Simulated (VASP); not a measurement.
# Ca3Y (P1) in VASP: single point with PBEsol

Aim: the single point of Ca3Y with PBEsol.

All numbers are computed with VASP 6.6.1; they aren't measurements. Logs are shortened: lines on timing, memory, paths and dates and some standing lists are left out, and cuts for length are marked.

### 1 The cell of the first run

The typed cell holds 4 atoms: a = 6.007 Å, b = 6.092 Å, c = 5.982 Å, α = 60.29°, β = 58.62°, γ = 58.23°.

### 2 Single point, PBEsol

File INCAR:

```
SYSTEM = Ca3Y
PREC = Accurate
ENCUT = 520
EDIFF = 1E-6
ISMEAR = 1
SIGMA = 0.05
LREAL = .False.
LASPH = .True.
NELM = 100
ALGO = Normal
ISIF = 2
LWAVE = .False.
LCHARG = .False.
GGA = PS
NBANDS = 28
```

File KPOINTS:

```
regular mesh
0
Gamma
  4 3 3
  0 0 0
```

File POSCAR:

```
Ca3Y
1.0
    0.1124300000      4.2143100000      4.2790500000
    4.2357100000      0.0130200000      4.3784500000
    4.1905300000      4.2685300000      0.0582000000
Ca Y
3 1
Direct
    0.2499000000      0.2524200000      0.2450700000
    0.7475200000      0.7500400000      0.7596000000
    0.4983400000      0.4976500000      0.5062700000
    0.9981200000      0.9974800000      0.0011100000
```

Potentials or basis: VASP PAW PBE potentials, release 64 (Ca_sv, Y_sv).

Started as:

```
$ cat potpaw_PBE.64/Ca_sv/POTCAR potpaw_PBE.64/Y_sv/POTCAR > POTCAR
$ mpirun -np 1 vasp_std > vasp.out
```

OUTCAR:

```text
SYSTEM = Ca3Y
   PREC = Accurate
   ENCUT = 520
   EDIFF = 1E-6
   ISMEAR = 1
   LREAL = .False.
   LASPH = .True.
   NELM = 100
   ISIF = 2
   GGA = PS

 ion  position               nearest neighbor table
   1  0.250  0.252  0.245-   4 3.58   4 3.68   4 3.68   4 3.72
   2  0.748  0.750  0.760-   4 3.59   4 3.67   4 3.69   4 3.72
   3  0.498  0.498  0.506-
   4  0.998  0.997  0.001-   1 3.58   2 3.59   2 3.67   1 3.68   1 3.68   2 3.69   2 3.72   1 3.72

  Warning from LATTYP: Got some problem with cell dimensions!
  Tried to take original basis but could not verify dimensions!
  LATTYP: Found a triclinic cell.
 ALAT       =     6.0069391693
 B/A-ratio  =     1.4100670807
 C/A-ratio  =     1.0141572737
 COS(alpha) =     0.0041615407
 COS(beta)  =     0.5264965196
 COS(gamma) =     0.6982268398

  Lattice vectors:

 A1 = (  -0.1124300000,  -4.2143100000,  -4.2790500000)
 A2 = (  -0.0672500000,  -8.4698200000,   0.0412000000)
 A3 = (  -4.2357100000,  -0.0130200000,  -4.3784500000)

Analysis of symmetry for initial positions (statically):
=====================================================================
 Subroutine PRICEL returns:
 Original cell was already a primitive cell.

 Routine SETGRP: Setting up the symmetry group for a
 triclinic supercell.

 Subroutine GETGRP returns: Found  1 space group operations
 (whereof  1 operations were pure point group operations)
 out of a pool of  2 trial point group operations.

The static configuration has the point symmetry C_1 .

Analysis of symmetry for dynamics (positions and initial velocities):
=====================================================================
 Subroutine PRICEL returns:
 Original cell was already a primitive cell.

 Routine SETGRP: Setting up the symmetry group for a
 triclinic supercell.

 Subroutine GETGRP returns: Found  1 space group operations
 (whereof  1 operations were pure point group operations)
 out of a pool of  2 trial point group operations.

The dynamic configuration has the point symmetry C_1 .

 Subroutine INISYM returns: Found  1 space group operations
 (whereof  1 operations are pure point group operations),
 and found     1 'primitive' translations

----------------------------------------------------------------------------------------

                                     Primitive cell

  volume of cell :     151.3170

  direct lattice vectors                    reciprocal lattice vectors
     0.112430000  4.214310000  4.279050000    -0.123507493  0.119626373  0.119125350
     4.235710000  0.013020000  4.378450000     0.119087588 -0.118459526  0.113538320
     4.190530000  4.268530000  0.058200000     0.121575424  0.116527171 -0.117958506

  length of vectors
     6.006939169  6.091981051  5.981996095     0.209177960  0.202744822  0.205604899

  position of ions in fractional coordinates (direct lattice)
     0.249900000  0.252420000  0.245070000
     0.747520000  0.750040000  0.759600000
     0.498340000  0.497650000  0.506270000
     0.998120000  0.997480000  0.001110000

  ion indices of the primitive-cell ions
   primitive index   ion index
                 1           1
                 2           2
                 3           3
                 4           4

----------------------------------------------------------------------------------------

 KPOINTS: regular mesh

Automatic generation of k-mesh.
 Grid dimensions read from file:
 generate k-points for:    4    3    3

 Generating k-lattice:

  Cartesian coordinates                     Fractional coordinates (reciprocal lattice)
    -0.030876873  0.029906593  0.029781338     0.250000000  0.000000000 -0.000000000
     0.039695863 -0.039486509  0.037846107     0.000000000  0.333333333  0.000000000
     0.040525141  0.038842390 -0.039319502     0.000000000  0.000000000  0.333333333

  Length of vectors
     0.052294490  0.067581607  0.068534966

  Shift w.r.t. Gamma in fractional coordinates (k-lattice)
     0.000000000  0.000000000  0.000000000

 Subroutine IBZKPT returns following result:
 ===========================================

 Found     19 irreducible k-points:

 Following reciprocal coordinates:
            Coordinates               Weight
  0.000000  0.000000  0.000000      1.000000
  0.250000  0.000000 -0.000000      2.000000
  0.500000  0.000000 -0.000000      1.000000
  0.000000  0.333333  0.000000      2.000000
  0.250000  0.333333  0.000000      2.000000
  0.500000  0.333333  0.000000      2.000000
[... 11 lines left out ...]
  0.500000 -0.333333  0.333333      2.000000
 -0.250000 -0.333333  0.333333      2.000000
   k-points           NKPTS =     19   k-points in BZ     NKDIM =     19   number of bands    NBANDS=     28
   number of dos      NEDOS =    301   number of ions     NIONS =      4
   total plane-waves  NPLWV = 110592
   dimension x,y,z NGX =    48 NGY =   48 NGZ =   48
   dimension x,y,z NGXF=    96 NGYF=   96 NGZF=   96
   ions per type =               3   1
   NGX,Y,Z   is equivalent  to a cutoff of  13.28, 13.10, 13.34 a.u.
   NGXF,Y,Z  is equivalent  to a cutoff of  26.57, 26.20, 26.68 a.u.
 SYSTEM =  Ca3Y
   PREC   = accura    normal or accurate (medium, high low for compatibility)
   ISTART =      0    job   : 0-new  1-cont  2-samecut
   ICHARG =      2    charge: 1-file 2-atom 10-const
   ISPIN  =      1    spin polarized calculation?
   LNONCOLLINEAR =      F non collinear calculations
   LSORBIT =      F    spin-orbit coupling
   LASPH  =      T    aspherical Exc in radial PAW
   ENCUT  =  520.0 eV  38.22 Ry    6.18 a.u.  11.17 11.33 11.12*2*pi/ulx,y,z
   NELM   =    100;   NELMIN=  2; NELMDL= -5     # of ELM steps
   EDIFF  = 0.1E-05   stopping-criterion for ELM
   LREAL  =      F    real-space projection
   EDIFFG = 0.1E-04   stopping-criterion for IOM
   NSW    =      0    number of steps for IOM
   IBRION =     -1    ionic relax: 0-MD 1-quasi-New 2-CG
   NFREE  =      0    steps in history (QN), initial steepest desc. (CG)
   ISIF   =      2    stress and relaxation
   ISYM   =      2    0-nonsym 1-usesym 2-fastsym
   POTIM  = 0.5000    time-step for ionic-motion
   TEBEG  =    0.0;   TEEND  =   0.0 temperature during run
   PSTRESS=    0.0 pullay stress
   NELECT =      41.0000    total number of electrons
   NUPDOWN=      -1.0000    fix difference up-down
   EMIN   =  10.00;   EMAX   =-10.00  energy-range for DOS
   EFERMI =   0.00;   METHOD = LEGACY
   ISMEAR =     1;   SIGMA  =   0.05  broadening in eV -4-tet -1-fermi 0-gaus
   EFERMI_NEDOS =   21; number of points for ismear=-14 and -15
   IALGO  =     38    algorithm
   IMIX   =      4    mixing-type and parameters
     AMIX     =   0.40;   BMIX     =  1.00
     AMIX_MAG =   1.60;   BMIX_MAG =  1.00
  volume/ion in A,a.u.               =      37.83       255.28
  Fermi-wavevector in a.u.,A,eV,Ry     =   1.059352  2.001884 15.268813  1.122226
  Thomas-Fermi vector in A             =   2.194694
   LORBIT       =      0    0 simple, 1 ext, 2 COOP (PROOUT), +10 PAW based schemes
   GGA     = PS    functional components
   LHFCALC =     F    Hartree Fock is set to
   AEXX    =    0.0000 exact exchange contribution
   IVDW    =     0    specifies the selected vdW correction
   LEPSILON=     F    determine dielectric tensor
   LRPA    =     F    only Hartree local field effects (RPA)
 non-spin polarized calculation
 Methfessel and Paxton  Order N= 1 SIGMA  =   0.05
  energy-cutoff  :      520.00
  volume of cell :      151.32
 maximum number of plane-waves:      4089
 NGX is ok and might be reduce to    48
   NGX = 23   NGY = 23   NGZ = 23

 number of electron      41.0000000 magnetization

 Free energy of the ion-electron system (eV)
  ---------------------------------------------------
  ext. energy  EPLUGINS =         0.00000000
  ---------------------------------------------------
  free energy    TOTEN  =       -12.63915164 eV

  energy without entropy =      -12.63971800  energy(sigma->0) =      -12.63934043

 E-fermi :   2.3388     XC(G=0):  -8.3753

 val. band max:        2.3381364435   @ k =   0.0000   0.0000   0.0000
 cond. band min:       2.3742180677   @ k =   0.2500   0.3333   0.0000
 fundamental gap:      0.0360816242
 Fermi energy:         2.3387569942

 k-point     1 :       0.0000    0.0000    0.0000
  band No.  band energies     occupation
      1     -41.0648      2.00000
      2     -39.1914      2.00000
      3     -39.0453      2.00000
      4     -39.0420      2.00000
      5     -21.0677      2.00000
      6     -21.0397      2.00000
[... 20 lines left out ...]
     27       4.6489      0.00000
     28       4.7880      0.00000

 k-point     2 :       0.2500    0.0000   -0.0000
  band No.  band energies     occupation
      1     -41.0647      2.00000
      2     -39.1906      2.00000
      3     -39.0455      2.00000
      4     -39.0427      2.00000
      5     -21.0685      2.00000
      6     -21.0408      2.00000
[... 20 lines left out ...]
     27       4.4635      0.00000
     28       4.5729      0.00000

 k-point     3 :       0.5000    0.0000   -0.0000
  band No.  band energies     occupation
      1     -41.0646      2.00000
      2     -39.1899      2.00000
      3     -39.0451      2.00000
      4     -39.0439      2.00000
      5     -21.0689      2.00000
      6     -21.0416      2.00000
[... 20 lines left out ...]
     27       3.8114      0.00000
     28       3.9295      0.00000

 k-point     4 :       0.0000    0.3333    0.0000
  band No.  band energies     occupation
      1     -41.0647      2.00000
      2     -39.1905      2.00000
      3     -39.0452      2.00000
      4     -39.0431      2.00000
      5     -21.0693      2.00000
      6     -21.0403      2.00000
[... 20 lines left out ...]
     27       4.0515      0.00000
     28       4.1157      0.00000

 k-point     5 :       0.2500    0.3333    0.0000
  band No.  band energies     occupation
      1     -41.0647      2.00000
      2     -39.1903      2.00000
      3     -39.0457      2.00000
      4     -39.0429      2.00000
      5     -21.0689      2.00000
      6     -21.0429      2.00000
[... 20 lines left out ...]
     27       4.3351      0.00000
     28       4.9473      0.00000

 k-point     6 :       0.5000    0.3333    0.0000
  band No.  band energies     occupation
      1     -41.0646      2.00000
      2     -39.1897      2.00000
      3     -39.0458      2.00000
      4     -39.0434      2.00000
      5     -21.0695      2.00000
      6     -21.0443      2.00000
[... 308 lines left out ...]
      5     -21.0697      2.00000
      6     -21.0432      2.00000
[... 20 lines left out ...]
     27       3.8681      0.00000
     28       4.2262      0.00000

 k-point    17 :       0.2500   -0.3333    0.3333
  band No.  band energies     occupation
      1     -41.0646      2.00000
      2     -39.1899      2.00000
      3     -39.0451      2.00000
      4     -39.0439      2.00000
      5     -21.0714      2.00000
      6     -21.0400      2.00000
[... 20 lines left out ...]
     27       3.8880      0.00000
     28       4.1466      0.00000

 k-point    18 :       0.5000   -0.3333    0.3333
  band No.  band energies     occupation
      1     -41.0646      2.00000
      2     -39.1899      2.00000
      3     -39.0451      2.00000
      4     -39.0439      2.00000
      5     -21.0707      2.00000
      6     -21.0407      2.00000
[... 20 lines left out ...]
     27       3.8570      0.00000
     28       4.0807      0.00000

 k-point    19 :      -0.2500   -0.3333    0.3333
  band No.  band energies     occupation
      1     -41.0646      2.00000
      2     -39.1897      2.00000
      3     -39.0454      2.00000
      4     -39.0438      2.00000
      5     -21.0691      2.00000
      6     -21.0438      2.00000
[... 20 lines left out ...]
     27       3.8879      0.00000
     28       4.0771      0.00000

------------------------ aborting loop because EDIFF is reached ----------------------------------------

  FORCE on cell =-STRESS in cart. coord.  units (eV):
  Direction    XX          YY          ZZ          XY          YZ          ZX
  --------------------------------------------------------------------------------------
  -------------------------------------------------------------------------------------
  Total       -0.4535140     -0.7391421     -0.4680277     -0.4944207      0.0663726     -0.4514504
  in kB       -4.8019040     -7.8261953     -4.9555779     -5.2350333      0.7027672     -4.7800537
  external PRESSURE =      -5.8612257 kB  Pullay stress =       0.0000000 kB

 VOLUME and BASIS-vectors are now :
 -----------------------------------------------------------------------------
  energy-cutoff  :      520.00
  volume of cell :      151.32
      direct lattice vectors                 reciprocal lattice vectors
     0.112430000  4.214310000  4.279050000    -0.123507493  0.119626373  0.119125350
     4.235710000  0.013020000  4.378450000     0.119087588 -0.118459526  0.113538320
     4.190530000  4.268530000  0.058200000     0.121575424  0.116527171 -0.117958506

 POSITION                                       TOTAL-FORCE (eV/Angst)
 -----------------------------------------------------------------------------------
      2.12425      2.10253      2.18881         0.023996      0.062076     -0.079240
      6.44412      6.40242      6.52690        -0.066489     -0.046018     -0.011070
      4.28547      4.26767      4.34082        -0.009245     -0.034676      0.042299
      4.34191      4.22411      8.63849         0.051738      0.018618      0.048012
 -----------------------------------------------------------------------------------
    total drift:                               -0.000119      0.000041     -0.000023

  FREE ENERGIE OF THE ION-ELECTRON SYSTEM (eV)
  ---------------------------------------------------
  free  energy   TOTEN  =       -12.6391516440 eV

  energy  without entropy=      -12.6397179960  energy(sigma->0) =      -12.63934043
```

Run time: 2.9 min. Hardware: 1 thread of Intel Xeon 8259CL, shared host; peak memory 0.37 GiB.

What came out:

| Quantity | Value |
| --- | --- |
| Free energy | -12.6392 eV |
| Pressure | -0.6 GPa |
| Largest force | 0.103 eV/Å |
| Band gap on the k mesh | zero (an odd number of electrons rules out a gap without spin polarisation) |

Forces in eV/Å, atoms in the order of the input:
```
Ca   0.024  0.062 -0.079
Ca  -0.066 -0.046 -0.011
Ca  -0.009 -0.035  0.042
Y    0.052  0.019  0.048
```

Caveat: the k points lie up to 0.43 Å⁻¹ apart, too coarse for converged energies and pressures of a metal; the PAW data sets were made with another functional, which shifts forces and pressure a little.

The gap in the log of VASP goes by the Fermi energy; the results here count the filled bands.